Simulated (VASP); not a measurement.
Input of a VASP 6.6.1 run:

The input INCAR:

```
PREC     = Accurate       # precision mode
ENCUT    = 500            # plane-wave cutoff, eV
EDIFF    = 1E-6           # SCF threshold, eV
ISMEAR   = 0              # smearing method
SIGMA    = 0.02           # smearing width, eV
LREAL    = False          # projectors in reciprocal space
LASPH    = True           # aspherical terms in the spheres
NELM     = 80             # most SCF steps
ALGO     = Fast           # electronic algorithm
ISIF     = 2              # what is computed and relaxed
LWAVE    = False          # write WAVECAR
LCHARG   = False          # write CHGCAR
GGA      = PS             # functional
```

Contents of KPOINTS:

```
Automatic mesh
0
Gamma
  8 8 2
```

POSCAR

```
SrMg2
1.0
    4.0015917163      0.0000000000      0.0000000000
   -2.0007958582      3.4654800819      0.0000000000
    0.0000000000      0.0000000000     15.0950230000
Sr Mg
2 4
Cartesian
    2.0007958583      1.1551600272      5.8002625878
   -0.0000000002      2.3103200547      9.2947604122
    2.0007958583      1.1551600272      0.9898259432
   -0.0000000002      2.3103200547      3.0573459584
    2.0007958583      1.1551600272     12.0376770416
   -0.0000000002      2.3103200547     14.1051970568
```

Potentials or basis: VASP PAW PBE potentials, release 64 (Sr_sv, Mg).

The run is started by

```bash
$ cat potpaw_PBE.64/Sr_sv/POTCAR potpaw_PBE.64/Mg/POTCAR > POTCAR
$ mpirun -np 1 vasp_std > vasp.out
```

Q: What does it give for the pressure?

A: -0.6 GPa.

Q: Predict the band gap on the k mesh.

A: None (metal or under the smearing width).

Stress tensor (GPa, compression positive):
```
-1.14  0.00  0.00
 0.00 -1.14  0.00
 0.00  0.00  0.38
```

Caveat: the PAW data sets were made with another functional, which shifts forces and pressure a little.

Time and hardware: the PBEsol single point behind this (6 atoms in its input) took 6.5 min on one MPI rank of AMD EPYC 7R43 (Zen 3). The host was shared with other jobs, which can slow a run.
